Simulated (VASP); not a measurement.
# CaMg (Pmmn) in VASP: a series of runs

Runs on CaMg. Level: PBEsol. Tasks: single point.

Program: VASP 6.6.1. These are calculated values, not measurements. Logs are shortened: lines on timing, memory, paths and dates and some standing lists are left out, and cuts for length are marked.

### Step 1. The cell of the first run

The structure is orthorhombic, space group Pmmn (No. 59). The conventional cell has a = 3.741 Å, b = 5.886 Å, c = 6.068 Å, α = 90.00°, β = 90.00°, γ = 90.00°. Ca (site symmetry mm2) has 6 Mg at 3.52 to 3.61 Å and 6 Ca at 3.67 to 3.74 Å within 4.6 Å. Mg (site symmetry mm2) has 6 Ca at 3.52 to 3.61 Å and 6 Mg at 3.64 to 3.74 Å within 4.6 Å.

### Step 2. Single point, PBEsol

INCAR reads:

```
SYSTEM = CaMg
PREC = Accurate
ENCUT = 520
EDIFF = 1E-6
ISMEAR = 1
SIGMA = 0.05
LREAL = .False.
LASPH = .True.
NELM = 60
ALGO = Normal
ISIF = 2
LWAVE = .False.
LCHARG = .True.
GGA = PS
LELF = .True.
LVHAR = .True.
NBANDS = 20
```

KPOINTS reads:

```
Automatic mesh
0
Gamma
  6 4 4
  0 0 0
```

POSCAR reads:

```
CaMg
1.0
    3.7412329409      0.0000000000      0.0000000000
    0.0000000000      5.8860204777      0.0000000000
    0.0000000000      0.0000000000      6.0681156173
Ca Mg
2 2
Direct
    0.0000000000      0.0000000000      0.0932200000
    0.5000000000      0.5000000000      0.9067800000
    0.5000000000      0.0000000000      0.5849700000
    0.0000000000      0.5000000000      0.4150300000
```

Potentials or basis: VASP PAW PBE potentials, release 64 (Ca_sv, Mg).

Launch:

```
$ cat potpaw_PBE.64/Ca_sv/POTCAR potpaw_PBE.64/Mg/POTCAR > POTCAR
$ mpirun -np 1 vasp_std > vasp.out
```

OUTCAR:

```text
SYSTEM = CaMg
   PREC = Accurate
   ENCUT = 520
   EDIFF = 1E-6
   ISMEAR = 1
   LREAL = .False.
   LASPH = .True.
   NELM = 60
   ISIF = 2
   GGA = PS

 ion  position               nearest neighbor table
   1  0.000  0.000  0.093-
   2  0.500  0.500  0.907-
   3  0.500  0.000  0.585-   4 3.64   4 3.64   4 3.64   4 3.64
   4  0.000  0.500  0.415-   3 3.64   3 3.64   3 3.64   3 3.64

  LATTYP: Found a simple orthorhombic cell.
 ALAT       =     3.7412329409
 B/A-ratio  =     1.5732836128
 C/A-ratio  =     1.6219561073

  Lattice vectors:

 A1 = (   3.7412329409,   0.0000000000,   0.0000000000)
 A2 = (   0.0000000000,   5.8860204777,   0.0000000000)
 A3 = (   0.0000000000,   0.0000000000,   6.0681156173)

Analysis of symmetry for initial positions (statically):
=====================================================================
 Subroutine PRICEL returns:
 Original cell was already a primitive cell.

 Routine SETGRP: Setting up the symmetry group for a
 simple orthorhombic supercell.

 Subroutine GETGRP returns: Found  8 space group operations
 (whereof  4 operations were pure point group operations)
 out of a pool of  8 trial point group operations.

The static configuration has the point symmetry C_2v.
 The point group associated with its full space group is D_2h.

Analysis of symmetry for dynamics (positions and initial velocities):
=====================================================================
 Subroutine PRICEL returns:
 Original cell was already a primitive cell.

 Routine SETGRP: Setting up the symmetry group for a
 simple orthorhombic supercell.

 Subroutine GETGRP returns: Found  8 space group operations
 (whereof  4 operations were pure point group operations)
 out of a pool of  8 trial point group operations.

The dynamic configuration has the point symmetry C_2v.
 The point group associated with its full space group is D_2h.

 Subroutine INISYM returns: Found  8 space group operations
 (whereof  4 operations are pure point group operations),
 and found     1 'primitive' translations

----------------------------------------------------------------------------------------

                                     Primitive cell

  volume of cell :     133.6258

  direct lattice vectors                    reciprocal lattice vectors
     3.741232941  0.000000000  0.000000000     0.267291563  0.000000000  0.000000000
     0.000000000  5.886020478  0.000000000     0.000000000  0.169894074  0.000000000
     0.000000000  0.000000000  6.068115617     0.000000000  0.000000000  0.164795805

  length of vectors
     3.741232941  5.886020478  6.068115617     0.267291563  0.169894074  0.164795805

  position of ions in fractional coordinates (direct lattice)
     0.000000000  0.000000000  0.093220000
     0.500000000  0.500000000  0.906780000
     0.500000000  0.000000000  0.584970000
     0.000000000  0.500000000  0.415030000

  ion indices of the primitive-cell ions
   primitive index   ion index
                 1           1
                 2           2
                 3           3
                 4           4

----------------------------------------------------------------------------------------

 KPOINTS: Automatic mesh

Automatic generation of k-mesh.
 Grid dimensions read from file:
 generate k-points for:    6    4    4

 Generating k-lattice:

  Cartesian coordinates                     Fractional coordinates (reciprocal lattice)
     0.044548594  0.000000000  0.000000000     0.166666667  0.000000000  0.000000000
     0.000000000  0.042473519  0.000000000     0.000000000  0.250000000  0.000000000
     0.000000000  0.000000000  0.041198951     0.000000000  0.000000000  0.250000000

  Length of vectors
     0.044548594  0.042473519  0.041198951

  Shift w.r.t. Gamma in fractional coordinates (k-lattice)
     0.000000000  0.000000000  0.000000000

 Subroutine IBZKPT returns following result:
 ===========================================

 Found     36 irreducible k-points:

 Following reciprocal coordinates:
            Coordinates               Weight
  0.000000  0.000000  0.000000      1.000000
  0.166667  0.000000  0.000000      2.000000
  0.333333  0.000000  0.000000      2.000000
  0.500000  0.000000  0.000000      1.000000
  0.000000  0.250000  0.000000      2.000000
  0.166667  0.250000  0.000000      4.000000
[... 16 lines left out ...]
  0.333333  0.500000  0.250000      4.000000
  0.500000  0.500000  0.250000      2.000000
 [... further k-points ...]
   k-points           NKPTS =     36   k-points in BZ     NKDIM =     36   number of bands    NBANDS=     20
   number of dos      NEDOS =    301   number of ions     NIONS =      4
   total plane-waves  NPLWV =  64512
   dimension x,y,z NGX =    28 NGY =   48 NGZ =   48
   dimension x,y,z NGXF=    56 NGYF=   96 NGZF=   96
   ions per type =               2   2
   NGX,Y,Z   is equivalent  to a cutoff of  12.44, 13.56, 13.15 a.u.
   NGXF,Y,Z  is equivalent  to a cutoff of  24.88, 27.11, 26.30 a.u.
 SYSTEM =  CaMg
   PREC   = accura    normal or accurate (medium, high low for compatibility)
   ISTART =      0    job   : 0-new  1-cont  2-samecut
   ICHARG =      2    charge: 1-file 2-atom 10-const
   ISPIN  =      1    spin polarized calculation?
   LNONCOLLINEAR =      F non collinear calculations
   LSORBIT =      F    spin-orbit coupling
   LASPH  =      T    aspherical Exc in radial PAW
   ENCUT  =  520.0 eV  38.22 Ry    6.18 a.u.   6.96 10.94 11.28*2*pi/ulx,y,z
   NELM   =     60;   NELMIN=  2; NELMDL= -5     # of ELM steps
   EDIFF  = 0.1E-05   stopping-criterion for ELM
   LREAL  =      F    real-space projection
[... 7 lines left out ...]
   TEBEG  =    0.0;   TEEND  =   0.0 temperature during run
   PSTRESS=    0.0 pullay stress
   NELECT =      24.0000    total number of electrons
   NUPDOWN=      -1.0000    fix difference up-down
   EMIN   =  10.00;   EMAX   =-10.00  energy-range for DOS
   EFERMI =   0.00;   METHOD = LEGACY
   ISMEAR =     1;   SIGMA  =   0.05  broadening in eV -4-tet -1-fermi 0-gaus
   EFERMI_NEDOS =   21; number of points for ismear=-14 and -15
   IALGO  =     38    algorithm
   IMIX   =      4    mixing-type and parameters
     AMIX     =   0.40;   BMIX     =  1.00
     AMIX_MAG =   1.60;   BMIX_MAG =  1.00
  volume/ion in A,a.u.               =      33.41       225.44
  Fermi-wavevector in a.u.,A,eV,Ry     =   0.923666  1.745476 11.607940  0.853160
  Thomas-Fermi vector in A             =   2.049328
   LORBIT       =      0    0 simple, 1 ext, 2 COOP (PROOUT), +10 PAW based schemes
   GGA     = PS    functional components
   LHFCALC =     F    Hartree Fock is set to
   AEXX    =    0.0000 exact exchange contribution
   IVDW    =     0    specifies the selected vdW correction
   LEPSILON=     F    determine dielectric tensor
   LRPA    =     F    only Hartree local field effects (RPA)
 non-spin polarized calculation
 Methfessel and Paxton  Order N= 1 SIGMA  =   0.05
  energy-cutoff  :      520.00
  volume of cell :      133.63
 maximum number of plane-waves:      3636
 NGX is ok and might be reduce to    28
   NGX = 13   NGY = 21   NGZ = 23

 number of electron      23.9999999 magnetization

 Free energy of the ion-electron system (eV)
  ---------------------------------------------------
  ext. energy  EPLUGINS =         0.00000000
  ---------------------------------------------------
  free energy    TOTEN  =        -7.52182198 eV

  energy without entropy =       -7.52281023  energy(sigma->0) =       -7.52215140

 E-fermi :   1.9362     XC(G=0):  -8.0134

 val. band max:        1.8967253972   @ k =   0.3333   0.2500   0.0000
 cond. band min:       1.9563047773   @ k =   0.3333   0.0000   0.0000
 fundamental gap:      0.0595793801
 Fermi energy:         1.9362286262

 k-point     1 :       0.0000    0.0000    0.0000
  band No.  band energies     occupation
      1     -39.5995      2.00000
      2     -39.5774      2.00000
      3     -20.7834      2.00000
      4     -20.6664      2.00000
      5     -20.6662      2.00000
      6     -20.6356      2.00000
[... 12 lines left out ...]
     19       5.2738      0.00000
     20       5.4463      0.00000

 k-point     2 :       0.1667    0.0000    0.0000
  band No.  band energies     occupation
      1     -39.5959      2.00000
      2     -39.5768      2.00000
      3     -20.7688      2.00000
      4     -20.6749      2.00000
      5     -20.6663      2.00000
      6     -20.6503      2.00000
[... 12 lines left out ...]
     19       4.8383      0.00000
     20       5.2990      0.00000

 k-point     3 :       0.3333    0.0000    0.0000
  band No.  band energies     occupation
      1     -39.5876      2.00000
      2     -39.5766      2.00000
      3     -20.7309      2.00000
      4     -20.7194      2.00000
      5     -20.6980      2.00000
      6     -20.6493      2.00000
[... 12 lines left out ...]
     19       4.2047      0.00000
     20       4.9532      0.00000

 k-point     4 :       0.5000    0.0000    0.0000
  band No.  band energies     occupation
      1     -39.5799      2.00000
      2     -39.5799      2.00000
      3     -20.7363      2.00000
      4     -20.7363      2.00000
      5     -20.6842      2.00000
      6     -20.6842      2.00000
[... 12 lines left out ...]
     19       4.0644      0.00000
     20       4.0644      0.00000

 k-point     5 :       0.0000    0.2500    0.0000
  band No.  band energies     occupation
      1     -39.5963      2.00000
      2     -39.5807      2.00000
      3     -20.7662      2.00000
      4     -20.6827      2.00000
      5     -20.6585      2.00000
      6     -20.6280      2.00000
[... 12 lines left out ...]
     19       5.3053      0.00000
     20       5.4374      0.00000
[... 353 lines left out ...]
      6     -20.6392      2.00000
[... 12 lines left out ...]
     19       5.3935      0.00000
     20       5.3938      0.00000

 k-point    22 :       0.1667    0.5000    0.2500
  band No.  band energies     occupation
      1     -39.5863      2.00000
      2     -39.5863      2.00000
      3     -20.7257      2.00000
      4     -20.7257      2.00000
      5     -20.6532      2.00000
      6     -20.6532      2.00000
[... 12 lines left out ...]
     19       5.2224      0.00000
     20       5.2224      0.00000

 k-point    23 :       0.3333    0.5000    0.2500
  band No.  band energies     occupation
      1     -39.5821      2.00000
      2     -39.5821      2.00000
      3     -20.7523      2.00000
      4     -20.7523      2.00000
      5     -20.6628      2.00000
      6     -20.6628      2.00000
[... 12 lines left out ...]
     19       4.7638      0.00000
     20       4.7638      0.00000

 k-point    24 :       0.5000    0.5000    0.2500
  band No.  band energies     occupation
      1     -39.5799      2.00000
      2     -39.5799      2.00000
      3     -20.7754      2.00000
      4     -20.7754      2.00000
      5     -20.6534      2.00000
      6     -20.6534      2.00000
[... 12 lines left out ...]
     19       4.4008      0.00000
     20       4.4008      0.00000

 [... further k-points ...]

------------------------ aborting loop because EDIFF is reached ----------------------------------------

  FORCE on cell =-STRESS in cart. coord.  units (eV):
  Direction    XX          YY          ZZ          XY          YZ          ZX
  --------------------------------------------------------------------------------------
  -------------------------------------------------------------------------------------
  Total       -0.9092260     -1.4512009     -1.2685232      0.0000000      0.0000000      0.0000000
  in kB      -10.9016454    -17.3999399    -15.2096295      0.0000000      0.0000000      0.0000000
  external PRESSURE =     -14.5037382 kB  Pullay stress =       0.0000000 kB

 VOLUME and BASIS-vectors are now :
 -----------------------------------------------------------------------------
  energy-cutoff  :      520.00
  volume of cell :      133.63
      direct lattice vectors                 reciprocal lattice vectors
     3.741232941  0.000000000  0.000000000     0.267291563  0.000000000  0.000000000
     0.000000000  5.886020478  0.000000000     0.000000000  0.169894074  0.000000000
     0.000000000  0.000000000  6.068115617     0.000000000  0.000000000  0.164795805

 POSITION                                       TOTAL-FORCE (eV/Angst)
 -----------------------------------------------------------------------------------
      0.00000      0.00000      0.56567         0.000000      0.000000      0.033536
      1.87062      2.94301      5.50245         0.000000      0.000000     -0.033536
      1.87062      0.00000      3.54967         0.000000      0.000000      0.072748
      0.00000      2.94301      2.51845         0.000000      0.000000     -0.072748
 -----------------------------------------------------------------------------------
    total drift:                                0.000000      0.000000     -0.000000

  FREE ENERGIE OF THE ION-ELECTRON SYSTEM (eV)
  ---------------------------------------------------
  free  energy   TOTEN  =        -7.5218219827 eV

  energy  without entropy=       -7.5228102266  energy(sigma->0) =       -7.52215140
```

It took 35 s on 1 thread of AMD EPYC 9R45 (Zen 5), shared host; peak memory 0.26 GiB.

What came out:

- Free energy: -7.5218 eV
- Pressure: -1.5 GPa
- Largest force: 0.073 eV/Å
- Band gap on the k mesh: zero (bands 12 and 13 overlap by 0.75 eV)

Forces in eV/Å, atoms in the order of the input:
```
Ca   0.000  0.000  0.034
Ca   0.000  0.000 -0.034
Mg   0.000  0.000  0.073
Mg   0.000  0.000 -0.073
```

Caveat: the PAW data sets were made with another functional, which shifts forces and pressure a little.

### Step 3. Single point, PBEsol

This run uses another cell than the first one, of 34.69 Å³/atom.

INCAR reads:

```
PREC = Accurate
ENCUT = 520
EDIFF = 1E-6
ISMEAR = 1
SIGMA = 0.05
LREAL = False
LASPH = True
NELM = 80
ALGO = Normal
ISIF = 2
LWAVE = False
LCHARG = False
GGA = PS
NBANDS = 20
```

KPOINTS reads:

```
Automatic mesh
0
Gamma
  6 4 4
```

POSCAR reads:

```
CaMg
1.0
    3.7885953478      0.0000000000      0.0000000000
    0.0000000000      5.9605349763      0.0000000000
    0.0000000000      0.0000000000      6.1449353625
Ca Mg
2 2
Direct
    0.0000000000      0.0000000000      0.0932200000
    0.5000000000      0.5000000000      0.9067800000
    0.5000000000      0.0000000000      0.5849700000
    0.0000000000      0.5000000000      0.4150300000
```

Potentials or basis: VASP PAW PBE potentials, release 64 (Ca_sv, Mg).

Launch:

```
$ cat potpaw_PBE.64/Ca_sv/POTCAR potpaw_PBE.64/Mg/POTCAR > POTCAR
$ mpirun -np 1 vasp_std > vasp.out
```

It took 35 s on 1 thread of AMD EPYC 9R45 (Zen 5), shared host; peak memory 0.26 GiB.

It converged, with:

* Free energy: -7.4654 eV
* Pressure: -2.1 GPa
* Largest force: 0.081 eV/Å
* Band gap on the k mesh: zero (bands 12 and 13 overlap by 0.74 eV)

Forces in eV/Å, atoms in the order of the input:
```
Ca   0.000  0.000  0.034
Ca   0.000  0.000 -0.034
Mg   0.000  0.000  0.081
Mg   0.000  0.000 -0.081
```

Stress tensor (GPa, compression positive):
```
-1.75  0.00  0.00
 0.00 -2.33  0.00
 0.00  0.00 -2.19
```

Levels at points of the mesh, in eV from the Fermi level:
```
           k point  band 8  band 9  band 10  band 11  band 12  band 13  band 14  band 15  band 16  band 17
(0.00, 0.00, 0.00)  -22.61   -5.00    -1.60    -1.09    -0.68    -0.55     1.13     1.17     1.84     2.06
(0.50, 0.00, 0.00)  -22.66   -2.38    -2.38    -0.14    -0.14     0.66     0.66     1.45     1.45     1.95
(0.00, 0.50, 0.00)  -22.63   -3.91    -3.91    -0.39    -0.39     0.02     0.02     1.68     1.68     2.94
(0.50, 0.50, 0.00)  -22.66   -1.43    -1.43    -1.41    -1.41     0.41     0.41     1.22     1.22     1.79
(0.00, 0.00, 0.50)  -22.61   -4.27    -3.48    -0.75    -0.41    -0.15     0.83     1.50     1.85     2.67
(0.50, 0.00, 0.50)  -22.66   -2.01    -2.01    -0.87    -0.87     0.72     0.72     1.49     1.49     1.80
(0.00, 0.50, 0.50)  -22.63   -3.30    -3.30    -2.30    -2.30     1.40     1.40     1.72     1.72     2.81
(0.50, 0.50, 0.50)  -22.66   -1.42    -1.42    -0.66    -0.66    -0.08    -0.08     0.08     0.08     2.41
```

Caveat: the PAW data sets were made with another functional, which shifts forces and pressure a little.

[end of part 1 of 2]
